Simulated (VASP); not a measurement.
# ScAl3: molecular dynamics

Aim: follow ScAl3 in time and read averages from the run. The start is a computed cell from the Materials Project.

Program: VASP 6.6.1. Level of theory: PBE; plane waves and PAW (Sc_sv, Al). Results are calculated unless marked as measured.

Report form: the programs' logs are mostly left out.

**1. The starting structure**

Symmetry: Pm-3m, No. 221, cubic system. The conventional cell has a = 4.088 Å, b = 4.088 Å, c = 4.088 Å, α = 90.00°, β = 90.00°, γ = 90.00°. Nearest to Sc lie 12 Al at 2.89 Å. Nearest to Al lie 8 Al at 2.89 Å and 4 Sc at 2.89 Å. Farther neighbours are not listed.

Coordinates:

```
Sc Al
1.0
     4.08781    0.00000    0.00000
     0.00000    4.08781    0.00000
     0.00000    0.00000    4.08781
Sc Al
1 3
Direct
  0.00000 0.00000 0.00000
  0.50000 0.50000 0.00000
  0.00000 0.50000 0.50000
  0.50000 0.00000 0.50000
```

**2. Relax the host**

The later steps need the crystal at this functional's own lattice; a raised cutoff keeps the stress reliable while the cell changes.

The input, INCAR:

```
SYSTEM = ScAl3
PREC = Accurate
ENCUT = 350
EDIFF = 1E-06
NELM = 120
ISMEAR = 1
SIGMA = 0.15
LREAL = .FALSE.
ALGO = Normal
GGA = PE
NBANDS = 16
LASPH = .TRUE.
LORBIT = 11
LWAVE = .FALSE.
LCHARG = .FALSE.
KPAR = 4
IBRION = 2
NSW = 40
ISIF = 3
EDIFFG = -0.02
POTIM = 0.4
```

The input, POSCAR:

```
ScAl3
1.0
    4.0878065700      0.0000000000      0.0000000000
    0.0000000000      4.0878065700      0.0000000000
    0.0000000000      0.0000000000      4.0878065700
Sc Al
1 3
Direct
    0.0000000000      0.0000000000      0.0000000000
    0.5000000000      0.5000000000      0.0000000000
    0.0000000000      0.5000000000      0.5000000000
    0.5000000000      0.0000000000      0.5000000000
```

The input, KPOINTS:

```
Automatic mesh
0
Gamma
6 6 6
0 0 0
```

Potentials, in the order of the species: Sc_sv and Al (PBE family, release 64).

The run is started by

```bash
mpirun -np 4 vasp_std
```

The job ended after 4.4 s (4 MPI ranks of AMD EPYC 9R45, shared host; peak memory 0.51 GiB; 15 s of CPU time).

The k-mesh is coarse for a metal. The run keeps the 48 symmetry operations of its start, so it cannot find a distortion of lower symmetry.

Relaxation path:

| step | energy less that of the first step (eV) | largest force (eV/Å) | pressure (GPa) | volume (Å³) |
| --- | --- | --- | --- | --- |
| 1 | 0.0000 | 0.0000 | 0.94 | 68.31 |
| 2 | -0.0021 | 0.0000 | -0.07 | 69.10 |

| conventional cell, symmetrised | before | after | change |
| --- | --- | --- | --- |
| a (Å) | 4.088 | 4.104 | +0.4 % |
| b (Å) | 4.088 | 4.104 | +0.4 % |
| c (Å) | 4.088 | 4.104 | +0.4 % |
| volume (Å³/atom) | 17.08 | 17.27 | +1.2 % |

Final coordinates:

```xyz
4
Lattice="4.1035 0.0000 0.0000 0.0000 4.1035 0.0000 0.0000 0.0000 4.1035" Properties=species:S:1:pos:R:3 pbc="T T T"
Sc    0.0000    0.0000    0.0000
Al    2.0518    2.0518    0.0000
Al    0.0000    2.0518    2.0518
Al    2.0518    0.0000    2.0518
```

This step gave:

```yaml
electronic_cycles: 20
electrons: 20
free_energy_toten: -19.28 eV
energy_at_zero_smearing: -19.28 eV
fermi_energy: 7.306 eV
metallic: yes
```

The run ended after 2 ionic steps, 0.002 eV below its first step, once forces and stress met EDIFFG = -0.02.

**3. Molecular dynamics**

System of this step: ScAl3. Symmetry: Pm-3m, No. 221, cubic system. The conventional cell has a = 4.104 Å, b = 4.104 Å, c = 4.104 Å, α = 90.00°, β = 90.00°, γ = 90.00°. Sc has 12 Al at 2.90 Å nearest. Al has 8 Al at 2.90 Å and 4 Sc at 2.90 Å nearest. Farther neighbours are not listed.

Few k-points, a looser threshold and, at fixed cell, a modest cutoff make many steps affordable, at some cost in the accuracy of forces and more in that of pressure. The electronic smearing is set to the highest ionic temperature of the stage, and to no less than 300 K.

The input, INCAR:

```
SYSTEM = ScAl3
PREC = Normal
ENCUT = 220
EDIFF = 1E-04
NELM = 120
ISMEAR = -1
SIGMA = 0.0603
LREAL = Auto
ALGO = VeryFast
GGA = PE
NBANDS = 104
LASPH = .TRUE.
LWAVE = .FALSE.
LCHARG = .FALSE.
KPAR = 4
IBRION = 0
NSW = 150
POTIM = 2
TEBEG = 700
TEEND = 700
ISYM = 0
ISIF = 2
NELMIN = 4
MAXMIX = 40
NBLOCK = 1
RANDOM_SEED = 32452 0 0
NWRITE = 1
MDALGO = 4
NHC_NCHAINS = 3
NHC_PERIOD = 40
```

The input, POSCAR:

```
ScAl3
1.0
    8.2070806462      0.0000000000      0.0000000000
    0.0000000000      8.2070806462      0.0000000000
    0.0000000000      0.0000000000      8.2070806462
Sc Al
8 24
Direct
    0.0000000000      0.0000000000      0.0000000000
    0.0000000000      0.0000000000      0.5000000000
    0.0000000000      0.5000000000      0.0000000000
    0.0000000000      0.5000000000      0.5000000000
    0.5000000000      0.0000000000      0.0000000000
    0.5000000000      0.0000000000      0.5000000000
    0.5000000000      0.5000000000      0.0000000000
    0.5000000000      0.5000000000      0.5000000000
    0.2500000000      0.2500000000      0.0000000000
    0.2500000000      0.2500000000      0.5000000000
    0.2500000000      0.7500000000      0.0000000000
    0.2500000000      0.7500000000      0.5000000000
    0.7500000000      0.2500000000      0.0000000000
    0.7500000000      0.2500000000      0.5000000000
    0.7500000000      0.7500000000      0.0000000000
    0.7500000000      0.7500000000      0.5000000000
    0.0000000000      0.2500000000      0.2500000000
    0.0000000000      0.2500000000      0.7500000000
    0.0000000000      0.7500000000      0.2500000000
    0.0000000000      0.7500000000      0.7500000000
    0.5000000000      0.2500000000      0.2500000000
    0.5000000000      0.2500000000      0.7500000000
    0.5000000000      0.7500000000      0.2500000000
    0.5000000000      0.7500000000      0.7500000000
    0.2500000000      0.0000000000      0.2500000000
    0.2500000000      0.0000000000      0.7500000000
    0.2500000000      0.5000000000      0.2500000000
    0.2500000000      0.5000000000      0.7500000000
    0.7500000000      0.0000000000      0.2500000000
    0.7500000000      0.0000000000      0.7500000000
    0.7500000000      0.5000000000      0.2500000000
    0.7500000000      0.5000000000      0.7500000000
```

The input, KPOINTS:

```
Automatic mesh
0
Monkhorst-Pack
2 2 2
0 0 0
```

The run is started by

```bash
mpirun -np 4 vasp_std
```

Run time: 6.8 min. Hardware: 4 MPI ranks; peak memory 1.1 GiB; 27 min of CPU time.

Rows from the run:

| time (fs) | T (K) | potential (meV/atom) |
| --- | --- | --- |
| 2.0 | 700 | 0.0 |
| 22.0 | 225 | 60.1 |
| 42.0 | 224 | 61.4 |
| 62.0 | 512 | 33.2 |
| 82.0 | 392 | 54.9 |
| 102.0 | 464 | 50.7 |
| 122.0 | 454 | 57.3 |
| 142.0 | 455 | 62.7 |
| 160.0 | 474 | 66.4 |
| 180.0 | 516 | 68.4 |
| 200.0 | 693 | 54.9 |
| 220.0 | 635 | 70.1 |
| 240.0 | 461 | 97.9 |
| 260.0 | 474 | 102.2 |
| 280.0 | 938 | 54.0 |
| 300.0 | 847 | 72.7 |

Mean square displacement at the end: Sc 0.0097 Å², Al 0.026 Å².

Positions (Å) and forces (eV/Å) at 300.0 fs:

```xyz
32
Lattice="8.207 0.000 0.000 0.000 8.207 0.000 0.000 0.000 8.207" Properties=species:S:1:pos:R:3:forces:R:3 pbc="T T T"
Sc    8.124    8.163    8.168    0.844    0.315    0.086
Sc    0.084    0.082    4.053   -0.686   -0.178    0.790
Sc    0.043    4.027    8.148   -0.470    0.898    0.479
Sc    0.032    4.054    4.108   -0.232    0.874    0.590
Sc    4.093    8.195    0.059   -0.044   -0.255   -0.419
Sc    4.052    8.200    4.193    0.391    0.483   -1.632
Sc    4.156    4.155    0.008   -0.653   -0.553   -0.222
Sc    4.068    4.184    4.195    0.426   -1.234   -1.434
Al    2.056    2.083    0.050   -0.074   -0.242   -0.629
Al    1.943    2.144    4.028    1.125   -0.563    0.308
Al    2.078    6.254    0.033   -0.381   -0.648    0.042
Al    2.041    6.174    4.038    0.130   -0.088    0.208
Al    6.144    1.992    0.076    0.070    0.346   -0.075
Al    6.209    2.224    4.054   -0.685   -1.028    0.308
Al    5.985    6.208    8.145    1.172   -0.555   -0.114
Al    6.183    6.227    4.130   -0.063   -0.342   -0.094
Al    0.018    2.110    2.072   -0.261   -0.237   -0.453
Al    0.019    2.013    6.191   -0.118   -0.091   -0.307
Al    0.005    6.210    2.335    0.158   -0.372   -1.731
Al    8.115    6.140    6.235    0.414   -0.181   -0.457
Al    3.997    2.086    1.968    0.761   -0.028    0.926
Al    4.105    1.887    6.375   -0.030    1.018   -1.188
Al    4.172    6.100    1.972   -0.373    0.398    0.770
Al    4.123    6.094    6.009   -0.180    0.421    1.208
Al    2.000    0.180    1.981    0.292   -0.867    0.358
Al    2.148    8.046    6.144   -0.905    0.609    0.298
Al    2.088    4.066    1.953   -0.131    0.460    0.449
Al    2.066    3.984    6.011   -0.096    0.499    1.117
Al    6.230    8.037    1.880   -0.540    0.749    1.328
Al    6.157    8.137    6.017    0.115    0.540    0.648
Al    6.281    4.169    2.151   -0.676    0.029   -0.617
Al    6.065    4.086    6.258    0.689   -0.178   -0.556
```

This step gave:

* electronic cycles: 664
* electrons: 160
* mean temperature over the second half: 623.1 K
* mean potential energy over the second half: -4.749 eV/atom

Second half of the stage. Table of pair distribution g(r) by r; read off at these points:

| r (Å) | Al-Al | Al-Sc | Sc-Sc |
| --- | --- | --- | --- |
| 0.04 | 0 | 0 | 0 |
| 0.21 | 0 | 0 | 0 |
| 0.39 | 0 | 0 | 0 |
| 0.56 | 0 | 0 | 0 |
| 0.64 | 0 | 0 | 0 |
| 0.81 | 0 | 0 | 0 |
| 0.99 | 0 | 0 | 0 |
| 1.16 | 0 | 0 | 0 |
| 1.33 | 0 | 0 | 0 |
| 1.50 | 0 | 0 | 0 |
| 1.67 | 0 | 0 | 0 |
| 1.84 | 0 | 0 | 0 |
| 1.93 | 0 | 0 | 0 |
| 2.10 | 0 | 0 | 0 |
| 2.27 | 0 | 0 | 0 |
| 2.44 | 0 | 0 | 0 |
| 2.61 | 0.563 | 0.401 | 0 |
| 2.79 | 4.04 | 6.41 | 0 |
| 2.87 | 5.61 | 9.11 | 0 |
| 2.96 | 4.12 | 7.00 | 0 |
| 3.04 | 2.63 | 3.95 | 0 |
| 3.21 | 0.359 | 0.231 | 0 |
| 3.39 | 0.053 | 0 | 0 |
| 3.56 | 0 | 0 | 0 |
| 3.73 | 0.027 | 0 | 0.243 |
| 3.90 | 0.555 | 0 | 1.39 |
| 4.07 | 2.05 | 0 | 6.62 |
| 4.16 | 1.92 | 0 | 6.11 |
| 4.33 | 0.405 | 0 | 0.856 |
| 4.50 | 0.042 | 0 | 0.125 |
| 4.67 | 0.174 | 0.087 | 0 |
| 4.84 | 1.35 | 1.71 | 0 |
| 5.01 | 3.29 | 5.80 | 0 |
| 5.19 | 1.55 | 2.20 | 0 |
| 5.36 | 0.242 | 0.184 | 0 |
| 5.44 | 0.139 | 0.055 | 0 |
| 5.61 | 0.796 | 0 | 1.45 |
| 5.79 | 1.79 | 0 | 6.47 |
| 5.96 | 1.04 | 0 | 3.12 |

Beyond half the shortest lattice vector, 4.1 Å, g(r) counts periodic images.

From every step, with the plain mean of all displacements taken off; figures from the saved frames alone differ a little. The mean square displacement by time:

| time (fs) | Sc (Å²) | Al (Å²) |
| --- | --- | --- |
| 10 | 0.0028 | 0.0062 |
| 20 | 0.0088 | 0.019 |
| 30 | 0.0132 | 0.0272 |
| 40 | 0.0142 | 0.025 |
| 50 | 0.0137 | 0.0172 |
| 60 | 0.0136 | 0.0119 |
| 70 | 0.0127 | 0.0123 |
| 80 | 0.0098 | 0.016 |
| 90 | 0.0066 | 0.0191 |
| 100 | 0.0064 | 0.02 |
| 110 | 0.0109 | 0.0195 |
| 120 | 0.0179 | 0.0191 |
| 130 | 0.0228 | 0.0197 |
| 140 | 0.0228 | 0.0219 |
| 150 | 0.0192 | 0.025 |
| 160 | 0.0151 | 0.0274 |
| 170 | 0.0119 | 0.0273 |
| 180 | 0.0092 | 0.0243 |
| 190 | 0.0081 | 0.0205 |
| 200 | 0.0102 | 0.0194 |
| 210 | 0.0156 | 0.0224 |
| 220 | 0.0223 | 0.0291 |
| 230 | 0.0278 | 0.0378 |
| 240 | 0.0302 | 0.0452 |
| 250 | 0.0285 | 0.0467 |
| 260 | 0.0224 | 0.0398 |
| 270 | 0.0138 | 0.0279 |
| 280 | 0.007 | 0.0191 |
| 290 | 0.0059 | 0.0194 |

**4. What came out**

```
stage 1 (nhc, 700 to 700 K) : mean temperature over the second half 623 K
```

**Reading.** Over the second half of the last stage the temperature averages 623 K, against a target of 700 K at its end. The stage lasts 298 fs, and over its second half the mean square displacements average 0.016 Å² for Sc and 0.029 Å² for Al. The run is short and the cell small, so averages carry sampling noise and a crystal can overheat past its melting point. The potential energy still drifts in the second half, so the structure has not settled and the averages are not those of equilibrium. Pair distances beyond half the cell's width count periodic images.

[Lines on the potential files, build, host, timing and source positions are cut from VASP's logs without a mark.]

[Logs are printed without paths, hosts, clocks, repeated set-up lines and the standing remarks that a program may print on its own settings, such as how far it seeks lower states.]

[Hosts, paths, dates, database ids (printed as entryN), source tags and the programs' standing remarks are cut or masked in the printed files.]

[Runs that stopped without an error message from VASP are left out.]
